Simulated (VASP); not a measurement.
# Si (I4_1/amd) in VASP: notebook

Runs on Si. Level: PBE. Tasks: single point.

Program: VASP 6.6.1. These are calculated values, not measurements. Logs are shortened: lines on timing, memory, paths and dates and some standing lists are left out, and cuts for length are marked.

**1. The crystal as given**

It takes space group I4_1/amd (No. 141, tetragonal). The conventional cell has a = 4.563 Å, b = 4.563 Å, c = 2.476 Å, α = 90.00°, β = 90.00°, γ = 90.00°. Around Si (site symmetry -4m2) lie 6 Si at 2.36 to 2.48 Å.

This isn't the form of Si at room conditions, which is diamond.

**2. Single point, PBE**

File INCAR:

```
SYSTEM = Si
ALGO = Normal
EDIFF = 1E-6
ENCUT = 520
GGA = PE
ISIF = 2
ISMEAR = 0
LASPH = .TRUE.
LCHARG = .FALSE.
LREAL = .FALSE.
LWAVE = .FALSE.
NBANDS = 11
NELM = 60
PREC = Accurate
SIGMA = 0.05
```

File KPOINTS:

```
k-points
0
G
  20 20 20
  0 0 0
```

File POSCAR:

```
Si
1.0
   -2.2816641755      2.2816641755      1.2378279090
    2.2816641755     -2.2816641755      1.2378279090
    2.2816641755      2.2816641755     -1.2378279090
Si
2
Direct
    0.2500000000      0.7500000000      0.5000000000
    0.5000000000      0.5000000000      0.0000000000
```

Potentials or basis: VASP PAW PBE potentials, release 64 (Si).

The run is started by

```console
cat potpaw_PBE.64/Si/POTCAR > POTCAR
mpirun -np 1 vasp_std > vasp.out
```

OUTCAR:

```text
SYSTEM = Si
   EDIFF = 1E-6
   ENCUT = 520
   GGA = PE
   ISIF = 2
   ISMEAR = 0
   LASPH = .TRUE.
   LREAL = .FALSE.
   NELM = 60
   PREC = Accurate

 ion  position               nearest neighbor table
   1  0.250  0.750  0.500-   2 2.36   2 2.36   2 2.36   2 2.36   2 2.94   2 2.94   2 2.94   2 2.94

   2  0.500  0.500  0.000-   1 2.36   1 2.36   1 2.36   1 2.36   1 2.94   1 2.94   1 2.94   1 2.94

  LATTYP: Found a body centered tetragonal cell.
 ALAT       =     4.5633283510
 C/A-ratio  =     0.5425109980

  Lattice vectors:

 A1 = (  -2.2816641755,   2.2816641755,   1.2378279090)
 A2 = (   2.2816641755,  -2.2816641755,   1.2378279090)
 A3 = (   2.2816641755,   2.2816641755,  -1.2378279090)

Analysis of symmetry for initial positions (statically):
=====================================================================
 Subroutine PRICEL returns:
 Original cell was already a primitive cell.

 Routine SETGRP: Setting up the symmetry group for a
 body centered tetragonal supercell.

 Subroutine GETGRP returns: Found 16 space group operations
 (whereof  8 operations were pure point group operations)
 out of a pool of 16 trial point group operations.

The static configuration has the point symmetry D_2d.
 The point group associated with its full space group is D_4h.

Analysis of symmetry for dynamics (positions and initial velocities):
=====================================================================
 Subroutine PRICEL returns:
 Original cell was already a primitive cell.

 Routine SETGRP: Setting up the symmetry group for a
 body centered tetragonal supercell.

 Subroutine GETGRP returns: Found 16 space group operations
 (whereof  8 operations were pure point group operations)
 out of a pool of 16 trial point group operations.

The dynamic configuration has the point symmetry D_2d.
 The point group associated with its full space group is D_4h.

 Subroutine INISYM returns: Found 16 space group operations
 (whereof  8 operations are pure point group operations),
 and found     1 'primitive' translations

----------------------------------------------------------------------------------------

                                     Primitive cell

  volume of cell :      25.7765

  direct lattice vectors                    reciprocal lattice vectors
    -2.281664176  2.281664176  1.237827909     0.000000000  0.219138296  0.403933371
     2.281664176 -2.281664176  1.237827909     0.219138296  0.000000000  0.403933371
     2.281664176  2.281664176 -1.237827909     0.219138296  0.219138296  0.000000000
[... 94 lines left out ...]
   PSTRESS=    0.0 pullay stress
   NELECT =       8.0000    total number of electrons
   NUPDOWN=      -1.0000    fix difference up-down
   EMIN   =  10.00;   EMAX   =-10.00  energy-range for DOS
   EFERMI =   0.00;   METHOD = LEGACY
   ISMEAR =     0;   SIGMA  =   0.05  broadening in eV -4-tet -1-fermi 0-gaus
   EFERMI_NEDOS =   21; number of points for ismear=-14 and -15
   IALGO  =     38    algorithm
   IMIX   =      4    mixing-type and parameters
     AMIX     =   0.40;   BMIX     =  1.00
     AMIX_MAG =   1.60;   BMIX_MAG =  1.00
  volume/ion in A,a.u.               =      12.89        86.97
  Fermi-wavevector in a.u.,A,eV,Ry     =   1.108401  2.094574 16.715476  1.228553
  Thomas-Fermi vector in A             =   2.244928
   LORBIT       =      0    0 simple, 1 ext, 2 COOP (PROOUT), +10 PAW based schemes
   GGA     = PE    functional components
   LHFCALC =     F    Hartree Fock is set to
   AEXX    =    0.0000 exact exchange contribution
   IVDW    =     0    specifies the selected vdW correction
   LEPSILON=     F    determine dielectric tensor
   LRPA    =     F    only Hartree local field effects (RPA)
 non-spin polarized calculation
 Gauss-broadening in eV      SIGMA  =   0.05
  energy-cutoff  :      520.00
  volume of cell :       25.78
 maximum number of plane-waves:       713
 NGX is ok and might be reduce to    28
   NGX = 13   NGY = 13   NGZ = 13

 number of electron       7.9999999 magnetization

 Free energy of the ion-electron system (eV)
  ---------------------------------------------------
  ext. energy  EPLUGINS =         0.00000000
  ---------------------------------------------------
  free energy    TOTEN  =        -9.90611736 eV

  energy without entropy =       -9.90520867  energy(sigma->0) =       -9.90566301

 E-fermi :  11.4138     XC(G=0): -11.5944

 val. band max:       11.4125276472   @ k =   0.5000   0.1000   0.0000
 cond. band min:      11.4143809217   @ k =  -0.2500   0.4500   0.2000
 fundamental gap:      0.0018532745
 Fermi energy:        11.4137656636

 k-point     1 :       0.0000    0.0000    0.0000
  band No.  band energies     occupation
      1      -3.8768      2.00000
      2       8.4495      2.00000
      3       8.4495      2.00000
      4       9.6893      2.00000
      5      12.1707      0.00000
      6      19.4687      0.00000
      7      21.6345      0.00000
      8      21.6345      0.00000
      9      21.9271      0.00000
     10      22.8623      0.00000
     11      23.8152      0.00000
[... 309 lines left out ...]
 k-point    24 :      -0.3500    0.0500    0.0000
  band No.  band energies     occupation
      1      -0.9060      2.00000
      2       6.8943      2.00000
      3       8.3365      2.00000
      4       9.9715      2.00000
      5      13.3809      0.00000
      6      15.4084      0.00000
      7      16.2293      0.00000
      8      17.4688      0.00000
      9      18.7380      0.00000
     10      19.4260      0.00000
     11      24.3013      0.00000

 [... further k-points ...]

------------------------ aborting loop because EDIFF is reached ----------------------------------------

  FORCE on cell =-STRESS in cart. coord.  units (eV):
  Direction    XX          YY          ZZ          XY          YZ          ZX
  --------------------------------------------------------------------------------------
  -------------------------------------------------------------------------------------
  Total        4.4399855      4.4399855      4.4364092      0.0000000      0.0000000      0.0000000
  in kB      275.9741629    275.9741629    275.7518723      0.0000000      0.0000000      0.0000000
  external PRESSURE =     275.9000660 kB  Pullay stress =       0.0000000 kB

 VOLUME and BASIS-vectors are now :
 -----------------------------------------------------------------------------
  energy-cutoff  :      520.00
  volume of cell :       25.78
      direct lattice vectors                 reciprocal lattice vectors
    -2.281664176  2.281664176  1.237827909     0.000000000  0.219138296  0.403933371
     2.281664176 -2.281664176  1.237827909     0.219138296  0.000000000  0.403933371
     2.281664176  2.281664176 -1.237827909     0.219138296  0.219138296  0.000000000

 POSITION                                       TOTAL-FORCE (eV/Angst)
 -----------------------------------------------------------------------------------
      2.28166     -0.00000      0.61891        -0.000000      0.000000     -0.000000
      0.00000      0.00000      1.23783         0.000000     -0.000000      0.000000
 -----------------------------------------------------------------------------------
    total drift:                                0.000000      0.000000      0.000000

  FREE ENERGIE OF THE ION-ELECTRON SYSTEM (eV)
  ---------------------------------------------------
  free  energy   TOTEN  =        -9.9061173559 eV

  energy  without entropy=       -9.9052086739  energy(sigma->0) =       -9.90566301
```

OSZICAR:

```text
N       E                     dE             d eps       ncg     rms          rms(c)
DAV:   1     0.541909258197E+01    0.54191E+01   -0.35250E+03 14150   0.621E+02
DAV:   2    -0.955806030662E+01   -0.14977E+02   -0.14380E+02 18262   0.854E+01
DAV:   3    -0.993032826256E+01   -0.37227E+00   -0.37062E+00 18390   0.110E+01
DAV:   4    -0.993156907413E+01   -0.12408E-02   -0.12407E-02 16828   0.788E-01
DAV:   5    -0.993157350436E+01   -0.44302E-05   -0.44320E-05 17880   0.430E-02    0.541E+00
DAV:   6    -0.991623909010E+01    0.15334E-01   -0.17771E-03 16787   0.268E-01    0.317E+00
DAV:   7    -0.990613871129E+01    0.10100E-01   -0.45723E-03 16016   0.457E-01    0.221E-01
DAV:   8    -0.990612325236E+01    0.15459E-04   -0.28809E-04 17107   0.996E-02    0.784E-02
DAV:   9    -0.990611782018E+01    0.54322E-05   -0.11195E-05 17192   0.204E-02    0.169E-02
DAV:  10    -0.990611735587E+01    0.46431E-06   -0.13544E-06 10854   0.686E-03
   1 F= -.99061174E+01 E0= -.99056630E+01  d E =-.908682E-03
```

stdout:

```text
POSCAR found type information on POSCAR Si
 POSCAR found :  1 types and       2 ions
 scaLAPACK will be used
 LDA part: xc-table for (Slater+PW92), standard interpolation
 POSCAR, INCAR and KPOINTS ok, starting setup
 FFT: planning ... GRIDC
 FFT: planning ... GRID_SOFT
 FFT: planning ... GRID
 WAVECAR not read
 entering main loop
```

Run time: 84 s. Hardware: 1 thread of AMD EPYC 9R45 (Zen 5), shared host; peak memory 0.23 GiB.

What came out:

```
Free energy            : -9.9061 eV
Pressure               : 27.6 GPa
Band gap on the k mesh : none (metal or under the smearing width)
```

Caveat: so large a pressure means that the cell lies far from this level's equilibrium, or that cutoff or potentials fall short.

**3. Single point, PBE**

This run uses another cell than the first one, of 13.50 Å³/atom, 1.048 times its volume.

File INCAR:

```
ALGO = Normal ; EDIFF = 1E-6
ENCUT = 520 ; GGA = PE
ISIF = 2 ; ISMEAR = 0
LASPH = True ; LCHARG = False
LREAL = False ; LWAVE = False
NBANDS = 11 ; NELM = 60
PREC = Accurate ; SIGMA = 0.05
```

File KPOINTS:

```
k-points
0
Gamma
  20 20 20
```

File POSCAR:

```
Si
1.0
   -2.3133699080      2.3133699080      1.2614700374
    2.3133699080     -2.3133699080      1.2614700374
    2.3133699080      2.3133699080     -1.2614700374
Si
2
Direct
    0.2500000000      0.7500000000      0.5000000000
    0.5000000000      0.5000000000      0.0000000000
```

Potentials or basis: VASP PAW PBE potentials, release 64 (Si).

The run is started by

```console
cat potpaw_PBE.64/Si/POTCAR > POTCAR
mpirun -np 1 vasp_std > vasp.out
```

Run time: 84 s. Hardware: 1 thread of AMD EPYC 9R45 (Zen 5), shared host; peak memory 0.24 GiB.

It converged, with:

| Property | Result |
| --- | --- |
| Free energy | -10.0806 eV |
| Pressure | 18.3 GPa |
| Band gap on the k mesh | none (metal or under the smearing width) |

Levels at points of the mesh, in eV from the Fermi level:
```
           k point  band 1  band 2  band 3  band 4  band 5  band 6  band 7  band 8  band 9
(0.00, 0.00, 0.00)  -14.84   -2.82   -2.82   -1.80    1.01    7.95    9.84    9.84   10.42
(0.50, 0.00, 0.00)   -7.84   -7.39   -2.35   -1.85   -1.24    0.73    5.03    5.75    9.75
(0.50, 0.50, 0.00)  -11.50  -11.50    0.19    0.19    2.63    2.63    9.58    9.58   10.19
(0.50, 0.50, 0.50)   -8.77   -8.77   -7.60   -7.60    6.51    6.51   14.52   14.52   14.83
```

Caveat: so large a pressure means that the cell lies far from this level's equilibrium, or that cutoff or potentials fall short.

**4. Single point, PBE**

This run uses another cell than the first one, of 10.43 Å³/atom, 0.810 times its volume.

File INCAR:

```
PREC = Accurate ; ENCUT = 520
EDIFF = 1E-6 ; ISMEAR = 0
SIGMA = 0.05 ; LREAL = False
LASPH = True ; NELM = 100
ALGO = Normal ; ISIF = 2
LWAVE = False ; LCHARG = False
GGA = PE ; NBANDS = 11
```

File KPOINTS:

```
Automatic mesh
0
Gamma
  22 22 22
```

File POSCAR:

```
Si
1.0
   -2.1363761876      2.1363761876      1.1429780416
    2.1363761876     -2.1363761876      1.1429780416
    2.1363761876      2.1363761876     -1.1429780416
Si
2
Direct
    0.2500000000      0.7500000000      0.5000000000
    0.5000000000      0.5000000000      0.0000000000
```

The run is started by

```console
cat potpaw_PBE.64/Si/POTCAR > POTCAR
mpirun -np 1 vasp_std > vasp.out
```

It took 71 s on 1 thread of AMD EPYC 9R45 (Zen 5), shared host; peak memory 0.22 GiB.

Results (log left out):

- Free energy: -8.1887 eV
- Pressure: 94.3 GPa
- Band gap on the k mesh: none (metal or under the smearing width)

Levels at points of the mesh, in eV from the Fermi level:
```csv
k point,band 1,band 2,band 3,band 4,band 5,band 6,band 7,band 8
"(0.00, 0.00, 0.00)",-17.50,-3.56,-3.56,-1.28,-0.47,8.36,10.99,12.19
"(0.50, 0.00, 0.00)",-9.02,-8.64,-2.73,-2.18,-0.62,-0.36,6.16,6.22
"(0.50, 0.50, 0.00)",-13.59,-13.59,-0.14,-0.14,2.72,2.72,11.55,11.55
"(0.50, 0.50, 0.50)",-9.93,-9.93,-9.62,-9.62,7.92,7.92,17.44,17.44
```

Caveat: the pressure on the cell as given is tens of GPa.

**5. The runs side by side**

```csv
cell,k mesh,gap on the mesh (eV),pressure (GPa)
"I4_1/amd, 12.89 Å³/atom",20 × 20 × 20,none,27.6
"I4_1/amd, 13.5 Å³/atom",20 × 20 × 20,none,18.3
"I4_1/amd, 10.43 Å³/atom",22 × 22 × 22,none,94.3
```

Alike in all rows: task single point; level PBE; potentials or basis VASP PAW PBE potentials, release 64 (Si); no spin polarisation; cutoff (eV) 520; smearing gaussian 0.05 eV.

Every run on the cell as given and a fine mesh finds a metal.

Caveats: so large a pressure means that the cell lies far from this level's equilibrium, or that cutoff or potentials fall short (some runs); the pressure on the cell as given is tens of GPa (some runs).

Absolute energies hang on the potentials; compare differences alone.
